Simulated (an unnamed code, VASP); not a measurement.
# Cross-check of Ti3InC between VASP and the unnamed code, part 3 of 3

Wanted: the spread between two codes on one cell, functional and k mesh. The cell is taken from a series of runs on this material, whose earlier steps may have relaxed, scaled, displaced or heated it; both programs get it as it stands.

VASP 6.6.1 and the unnamed code.

So far: The starting structure; VASP: zone-centre phonons, PBEsol.

## (3) the unnamed code: zone-centre phonons, PBEsol

Level of this step: the unnamed code beside VASP: Kohn-Sham DFT, plane waves, PBEsol (unnamed code).

The unnamed code runs on its PAW soft_1 files.

The same cell, functional, mesh and smearing now go to the unnamed code, which takes its cutoff from its data sets.

Contents of input.yaml:

```yaml
crystal:
  lattice:
    - [4.1984094023, 0.0, 0.0]
    - [0.0, 4.1984094023, 0.0]
    - [0.0, 0.0, 4.1984094023]
  atoms:
    - { symbol: Ti, position: [0.5, 0.5, 0.0] }
    - { symbol: Ti, position: [0.5, 0.0, 0.5] }
    - { symbol: Ti, position: [0.0, 0.5, 0.5] }
    - { symbol: In, position: [0.0, 0.0, 0.0] }
    - { symbol: C, position: [0.5, 0.5, 0.5] }
kpoints:
  mp_grid: { grid: [8, 8, 8] }
hamiltonian:
  xc: pbesol
  pseudopotentials: { kind: paw, paw: { folder: soft_1 }, xc_functional: pbe }
scf:
  occupations: { method: methfessel_paxton, width: 0.2 }
output:
  eigenvalues: true
phonons:
  method: dfpt
  qmesh: [4, 4, 4]
  temperatures: { t_max: 1000, t_step: 50 }
  qpath:
    path:
      - [[0.0, 0.0, 0.0], [0.0, 0.5, 0.0], [0.5, 0.5, 0.0], [0.0, 0.0, 0.0], [0.5, 0.5, 0.5], [0.0, 0.5, 0.0]]
      - [[0.5, 0.5, 0.5], [0.5, 0.5, 0.0]]
    npoints: 10
```

Started as:

```
> dft run input.yaml --threads 4 --pin off --max-ram 10240MiB --backend cpu --events-out ev --progress --plain --runs-dir out
```

Numbers of over 12 decimals in the logs are rounded to 6 here.

The program printed:

```text
Engine: dft, aarch64-unknown-linux-gnu
Pseudopotentials: kind: paw
Pseudopotential: Ti, paw, valence charge 12, recommended cutoff 420 eV (normal), soft_1/Ti.paw
Pseudopotential: In, paw, valence charge 13, recommended cutoff 420 eV (normal), soft_1/In.paw
Pseudopotential: C, paw, valence charge 4, recommended cutoff 420 eV (normal), soft_1/C.paw
Functional definition: PBEsol
  exchange = pbesol_x
  correlation = pbesol_c
Crystal: 5 atoms, lattice volume = 74.004 Å³
Basis set: ecut = 420 eV, 1419 PW (Γ), exchange–correlation on 60×60×60 points (8 copies of the dense FFT grid, shifted against one another)
Bands: 32, of which v1, the nominal top of the filled ones, is band 27 counted from 1 (26 counted from 0)
Symmetry: 48 space group operations
k-points: 35 of 512
Non-local potential: Ti, projectors of the file, l = 0: 3, l = 1: 2, l = 2: 3, l = 3: 1
Non-local potential: In, projectors of the file, l = 0: 2, l = 1: 2, l = 2: 2, l = 3: 1
Non-local potential: C, projectors of the file, l = 0: 2, l = 1: 2, l = 2: 1
PAW form: soft (Blöchl's): semilocal exchange-correlation on the pseudo side does not see the compensation charge
PAW frozen core: Ti, regenerated for the run's functional, and the local potential with it (the file was generated under x = pbe(κ = 0.804, μ = 0.219515), c = pbe(β = 0.066725))
PAW frozen core: In, regenerated for the run's functional, and the local potential with it (the file was generated under x = pbe(κ = 0.804, μ = 0.219515), c = pbe(β = 0.066725))
PAW frozen core: C, regenerated for the run's functional, and the local potential with it (the file was generated under x = pbe(κ = 0.804, μ = 0.219515), c = pbe(β = 0.066725))
PAW one-centre angular grid: Ti, 590 points (default); XC on 64 Gauss nodes
PAW one-centre angular grid: In, 590 points (default); XC on 64 Gauss nodes
PAW one-centre angular grid: C, 110 points (default); XC on 64 Gauss nodes
Initial density: superposition of atomic densities (chi_scale 0.1, normalization cell, long waves kept (reshape's long-wave potential 0.00 eV rms))
Initial wavefunctions: pseudopotential atomic-orbital guess
Functional: x = pbesol(κ = 0.804, μ = 0.123457), c = pbesol(β = 0.046)
SCF iter   1: F=—  HF=-13199.378670 eV  |F-HF|=—  |Δ(HF+E_count)|=         —  Δρ=8.08e-2  dr2=9.05e0  ethr=3.10e-3  ⟨swp⟩=4.1  Hψ=3653  notcnv=0
preconditioner: auto → Kerker (q_TF=auto, 2.581 Å⁻¹)  [metal: Δε(μ)=0.046 eV  Ē_g=8.145 eV  σ=0.200 eV  W_gap=0.19  n_scr=18 (ndim 8)  ℏωp=23.2 eV  f_vac=0.000  D(μ)=3.40/eV (n_scr^D=26)]
SCF iter   2: F=—  HF=-13197.490431 eV  |F-HF|=—  |Δ(HF+E_count)|=    1.89e0  S|Δr|=    0.00e0  Δρ=3.02e-2  dr2=1.73e0  ethr=3.10e-3  ⟨swp⟩=2.0  Hψ=2098  notcnv=0  defer=3
SCF iter   3: F=—  HF=-13197.072206 eV  |F-HF|=—  |Δ(HF+E_count)|=   4.18e-1  S|Δr|=    0.00e0  Δρ=1.23e-2  dr2=2.14e-1  ethr=3.10e-3  ⟨swp⟩=2.0  Hψ=1794  notcnv=0  defer=3
SCF iter   4: F=—  HF=-13197.001181 eV  |F-HF|=—  |Δ(HF+E_count)|=   7.10e-2  S|Δr|=    0.00e0  Δρ=1.90e-3  dr2=7.08e-3  ethr=4.04e-4  ⟨swp⟩=2.0  Hψ=1386  notcnv=0  defer=3
SCF iter   5: F=—  HF=-13196.999226 eV  |F-HF|=—  |Δ(HF+E_count)|=   1.96e-3  S|Δr|=    0.00e0  Δρ=5.91e-4  dr2=1.81e-4  ethr=1.34e-5  ⟨swp⟩=2.0  Hψ=1767  notcnv=0  defer=3
SCF iter   6: F=—  HF=-13196.999212 eV  |F-HF|=—  |Δ(HF+E_count)|=   1.45e-5  S|Δr|=    0.00e0  Δρ=1.61e-4  dr2=2.00e-5  ethr=3.42e-7  ⟨swp⟩=2.0  Hψ=1675  notcnv=0  defer=3
SCF iter   7: F=—  HF=-13196.999211 eV  |F-HF|=—  |Δ(HF+E_count)|=   9.28e-8  S|Δr|=    0.00e0  Δρ=3.74e-5  dr2=1.00e-6  ethr=3.77e-8  ⟨swp⟩=2.0  Hψ=1605  notcnv=0  defer=3
SCF iter   8: F=—  HF=-13196.999207 eV  |F-HF|=—  |Δ(HF+E_count)|=   4.29e-6  S|Δr|=    0.00e0  Δρ=7.01e-6  dr2=4.69e-8  ethr=1.89e-9  ⟨swp⟩=2.0  Hψ=1626  notcnv=0  defer=3
SCF iter   9: F=—  HF=-13196.999207 eV  |F-HF|=—  |Δ(HF+E_count)|=   9.20e-9  S|Δr|=    0.00e0  Δρ=1.48e-6  dr2=1.94e-9  ethr=8.85e-11  ⟨swp⟩=2.0  Hψ=1425  notcnv=0  defer=3
SCF iter  10: F=—  HF=-13196.999207 eV  |F-HF|=—  |Δ(HF+E_count)|=  4.33e-10  S|Δr|=    0.00e0  Δρ=3.60e-7  dr2=1.10e-10  ethr=3.67e-12  ⟨swp⟩=2.0  Hψ=1422  notcnv=0  defer=3
SCF iter  11: F=-13196.999207 eV  HF=-13196.999207 eV  |F-HF|=1.82e-12  |Δ(HF+E_count)|=  2.73e-11  S|Δr|=    0.00e0  Δρ=7.50e-8  dr2=2.74e-12  ethr=1.00e-12  ⟨swp⟩=5.8  Hψ=4579  notcnv=0
SCF 1 converged in 11 iterations: F = -13196.999207 eV  dr2 = 2.74e-12
  greatest PAW one-centre occupation: 0.998 electrons in one spin orbital (limit 2), on the Ti atom at site 2 (counted from 0), in its partial waves of l = 0
phonons: the bands overlap, so this run is a metal and interpolates without the dipole-dipole term. If the crystal is really an insulator or semiconductor, its LO-TO splitting is missing
NSCF: frozen V_eff on 35 k-points
NSCF: frozen V_eff on 125 k-points
DFPT response loops at q = (0, 0, 0) (fractional): preconditioner auto → Kerker (q_TF=auto, 2.581 Å⁻¹) (partly filled bands, converged f_vac=0.000); β = 1.00, the filter's whole step (`scf.mixing.beta` (0.50) is not read by the response loops under this deck's `scf.mixing.preconditioner`; to damp them name `kerker` or `kerker_dos`, under which they read `scf.mixing.beta`, and type it under 1.00, their step now; both keys bind the ground state too); Broyden in place of MSR1
[...]
NSCF: frozen V_eff on 640 k-points
DFPT response loops at q = (0.25, 0.25, -0.5) (fractional): mixed as the last ones told, above
NSCF: frozen V_eff on 400 k-points
DFPT response loops at q = (0.25, -0.5, -0.5) (fractional): mixed as the last ones told, above
NSCF: frozen V_eff on 250 k-points
DFPT response loops at q = (-0.5, -0.5, -0.5) (fractional): mixed as the last ones told, above
SCF converged after 11 iterations
Stability not checked: this state was not tested for a lower state beside it, because cold or Methfessel-Paxton smearing, or corrected tetrahedra, fill the levels in a way that the test cannot read (fill_not_monotonic; see scf.lower_state_search)
Free energy (F): -13196.999207 eV
Harris-Foulkes:  -13196.999207 eV  (|F-HF|=1.82e-12)
Internal energy: -13196.997304 eV  (E = F + TS)
E sigma→0 (E₀):  -13196.998731 eV
Entropy (-TS):   -0.001903 eV (-0.381 meV/atom)
Fermi energy:    14.207264 eV
--- Per-component energies (eV) ---
  E_band       = -394.397359
  E_kinetic    = 1151.296196
  E_local      = -3454.115410  (includes V_loc(G=0)·N_el)
  E_nonlocal   = 537.051350
  E_hartree    = 1381.061900
  E_xc         = -537.681381
  E_vxc        = -587.152977  (∫ρ·V_xc dr)
  E_paw        = -7284.635833  (= ΣΔE_a)
  E_vpaw       = -803.600122  (= ΣTr[D̂ρ^β])
  E_aug_tail   = -0.000115  (compensation charges beyond the density's cutoff)
  E_ewald      = -4990.649168
  E_core_change = 0.675158  (= ΣΔE_core)
  E_smearing   = -0.001903  (= −TS)
  E_closure    = -0.000000  (closes the sum)
  Σ components = -13196.999207   (vs F -13196.999207, Δ=0.00e0)
--- Band table (eV; the first three rows and the last of 35) ---
  k-point 0: bands = [... 23 lower, 12.7273, 12.8155, 12.8155, 12.8155, 15.6761, 15.6761, 15.6761, 16.2810, ... 1 higher]
  k-point 1: bands = [... 23 lower, 12.8223, 12.8223, 12.8485, 12.8503, 15.4512, 15.5312, 15.5312, 15.6053, ... 1 higher]
  k-point 2: bands = [... 23 lower, 12.7553, 12.7553, 12.9413, 13.1876, 14.8489, 15.4292, 15.4691, 15.4691, ... 1 higher]
  k-point 34: bands = [... 23 lower, 12.5104, 12.5104, 14.5274, 14.5274, 14.5274, 14.5639, 14.5639, 14.5639, ... 1 higher]
--- Phonons (Γ-DFPT): 4 representative perturbations + reference (Σ response iterations 13) ---
  ASR residual: 3.004e-5 → 0.000e0 eV/Å²; symmetrization residual: 2.953e-6 eV/Å²
  ASR residual per site (eV/Å²): 3.00e-5 3.00e-5 3.00e-5 6.38e-7 6.28e-6
  Γ frequencies (cm⁻¹): 0.00 0.00 0.00 168.60 168.60 168.60 241.48 241.48 241.48 269.31 269.31 269.31 661.72 661.72 661.72
--- Phonons (arbitrary-q DFPT): 10 irreducible q on the 4×4×4 mesh ---
  q = [0.0000, 0.0000, 0.0000] (star 1, of the zone-centre solve; hermiticity 2.84e-7, symmetrization 3.79e-12): -0.00 -0.00 0.00 168.60 168.60 168.60 241.48 241.48 241.48 269.31 269.31 269.31 661.72 661.72 661.72
  q = [0.0000, 0.0000, 0.2500] (star 6, 9 solved perturbations in 1560 linear systems a pass and spin channel, the states on 200 of 512 k-point pairs; hermiticity 5.60e-7, symmetrization 7.94e-13): 73.67 73.67 107.36 167.66 167.66 189.34 237.85 237.85 247.31 254.85 254.85 281.63 646.69 657.79 657.79
  q = [0.0000, 0.0000, -0.5000] (star 3, 9 solved perturbations in 975 linear systems a pass and spin channel, the states on 125 of 512 k-point pairs; hermiticity 3.15e-7, symmetrization 5.16e-13): 121.04 121.04 143.05 162.19 162.19 181.10 227.49 228.70 228.70 239.59 239.59 331.61 626.67 654.45 654.45
  q = [0.0000, 0.2500, 0.2500] (star 12, 9 solved perturbations in 2460 linear systems a pass and spin channel, the states on 320 of 512 k-point pairs; hermiticity 3.44e-7, symmetrization 1.43e-13): 81.55 97.55 132.90 167.87 182.90 184.05 222.69 231.50 240.78 255.26 270.98 291.12 639.50 640.82 653.96
  q = [0.0000, 0.2500, -0.5000] (star 12, 15 solved perturbations on 200 of 512 k-point pairs; hermiticity 4.92e-7, symmetrization 2.50e-14): 100.86 122.47 128.35 159.58 167.40 200.59 206.02 217.46 227.40 256.62 274.91 337.74 617.78 634.16 649.34
  q = [0.0000, -0.5000, -0.5000] (star 3, 9 solved perturbations in 975 linear systems a pass and spin channel, the states on 125 of 512 k-point pairs; hermiticity 6.92e-7, symmetrization 3.68e-13): 95.50 95.50 98.06 137.69 183.03 202.91 202.91 210.19 210.19 260.68 312.48 355.28 611.24 611.24 646.15
  q = [0.2500, 0.2500, 0.2500] (star 8, 4 solved perturbations in 1376 linear systems a pass and spin channel, the states on 512 of 512 k-point pairs; hermiticity 4.07e-7, symmetrization 1.04e-12): 95.68 95.68 138.50 170.94 170.94 201.26 203.92 242.27 242.27 272.26 272.26 300.70 632.75 637.06 637.06
  q = [0.2500, 0.2500, -0.5000] (star 12, 9 solved perturbations in 2460 linear systems a pass and spin channel, the states on 320 of 512 k-point pairs; hermiticity 4.17e-7, symmetrization 1.03e-12): 106.45 113.22 114.33 160.09 168.62 173.75 227.37 228.89 260.43 261.33 280.80 343.91 614.39 631.52 633.15
  q = [0.2500, -0.5000, -0.5000] (star 6, 9 solved perturbations in 1560 linear systems a pass and spin channel, the states on 200 of 512 k-point pairs; hermiticity 4.34e-7, symmetrization 1.90e-13): 99.47 99.47 121.69 122.57 166.14 166.14 244.98 244.98 261.10 264.38 316.56 363.00 612.21 612.21 631.88
  q = [-0.5000, -0.5000, -0.5000] (star 1, 4 solved perturbations in 350 linear systems a pass and spin channel, the states on 125 of 512 k-point pairs; hermiticity 8.18e-8, symmetrization 1.10e-12): 106.24 106.24 106.24 145.73 145.73 145.73 272.35 272.35 272.35 321.64 321.64 387.17 615.36 615.36 615.36
  sum rule: each row above includes the acoustic sum rule's correction from the zone centre's row sums; it moved no ω² by more than (0.41 cm⁻¹)²
  mesh force constants: q→R imaginary residual 8.63e-19; ASR residual 3.004e-5 → 0.000e0 eV/Å²; symmetrization residual 1.776e-14 eV/Å²
  interpolated dispersion: 62 rows × 15 modes
  density of states and harmonic sums: on the 16×16×16 q-mesh, interpolated from the force constants of a 4×4×4 supercell (no non-analytic term)
  largest difference from the sums on the solved wave vectors: F 1.16e-2 eV, S 1.55e-5 and C_V 3.98e-6 eV/K
  zero-point energy: 0.266570 eV/cell   skipped modes (ω ≤ 0): 3   left out of the sums: 4.88e-5 of the cell's modes: C_V's classical limit lies that fraction below 3 k_B per atom; for a crystal, a wire or a layer, F and S can be off by more, and a phonons.interpolated_qmesh denser along its periods is the remedy for the sampling
```

It took 21 min on 4 threads of Arm Neoverse V1, shared host; peak memory 3.3 GiB.

The column dr2 measures how far the density is from self-consistency, as an energy; F and HF (Harris–Foulkes) agree once it is small.

## (4) Side by side

Known differences besides the potentials themselves: VASP's run holds the zone centre alone; the cutoff is 420 eV in the unnamed code and 600 eV in VASP; the unnamed code makes its cores anew for this functional, VASP keeps those of its PBE data sets. Total energies have different zeros and are not compared.

Compared:

```csv
quantity,unnamed code,VASP,difference
optical mode 1 to 3 (cm⁻¹),168.6,168.6,-0.01 %
optical mode 4 to 6 (cm⁻¹),241.5,250.2,-3.50 %
optical mode 7 to 9 (cm⁻¹),269.3,286.4,-5.98 %
optical mode 10 to 12 (cm⁻¹),661.7,663.1,-0.20 %
```

Modes are paired by rising frequency, not by their patterns, so a pair may set unlike modes beside each other; they are those without the splitting of longitudinal modes.

## (5) Results

| Quantity | Value |
| --- | --- |
| r.m.s. difference of the optical zone-centre modes, each program's sorted by frequency (zone-centre phonons, PBEsol) | 9.6 cm⁻¹ |
| difference in optical mode 7 to 9 (zone-centre phonons, PBEsol) | -6.0 % |

In words: The r.m.s. difference of the optical zone-centre modes, each program's sorted by frequency is 9.6 cm⁻¹ (zone-centre phonons, PBEsol). Among the rows given in per cent, the largest difference of the zone-centre phonons, PBEsol pair is in optical mode 7 to 9, -6.0 %. What causes the difference of the zone-centre phonons, PBEsol pair stays open here. How closely two codes agree says nothing of how well the functional describes the real material.

[Lines on the potential files, build, host, timing and source positions are cut from VASP's logs without a mark.]

[Logs are printed without paths, hosts, clocks, repeated set-up lines and the standing remarks that a program may print on its own settings, such as how far it seeks lower states.]

[Hosts, paths, dates, database ids (printed as entryN), source tags and the programs' standing remarks are cut or masked in the printed files.]

[VASP runs that did not converge can be left out without a line of their own.]
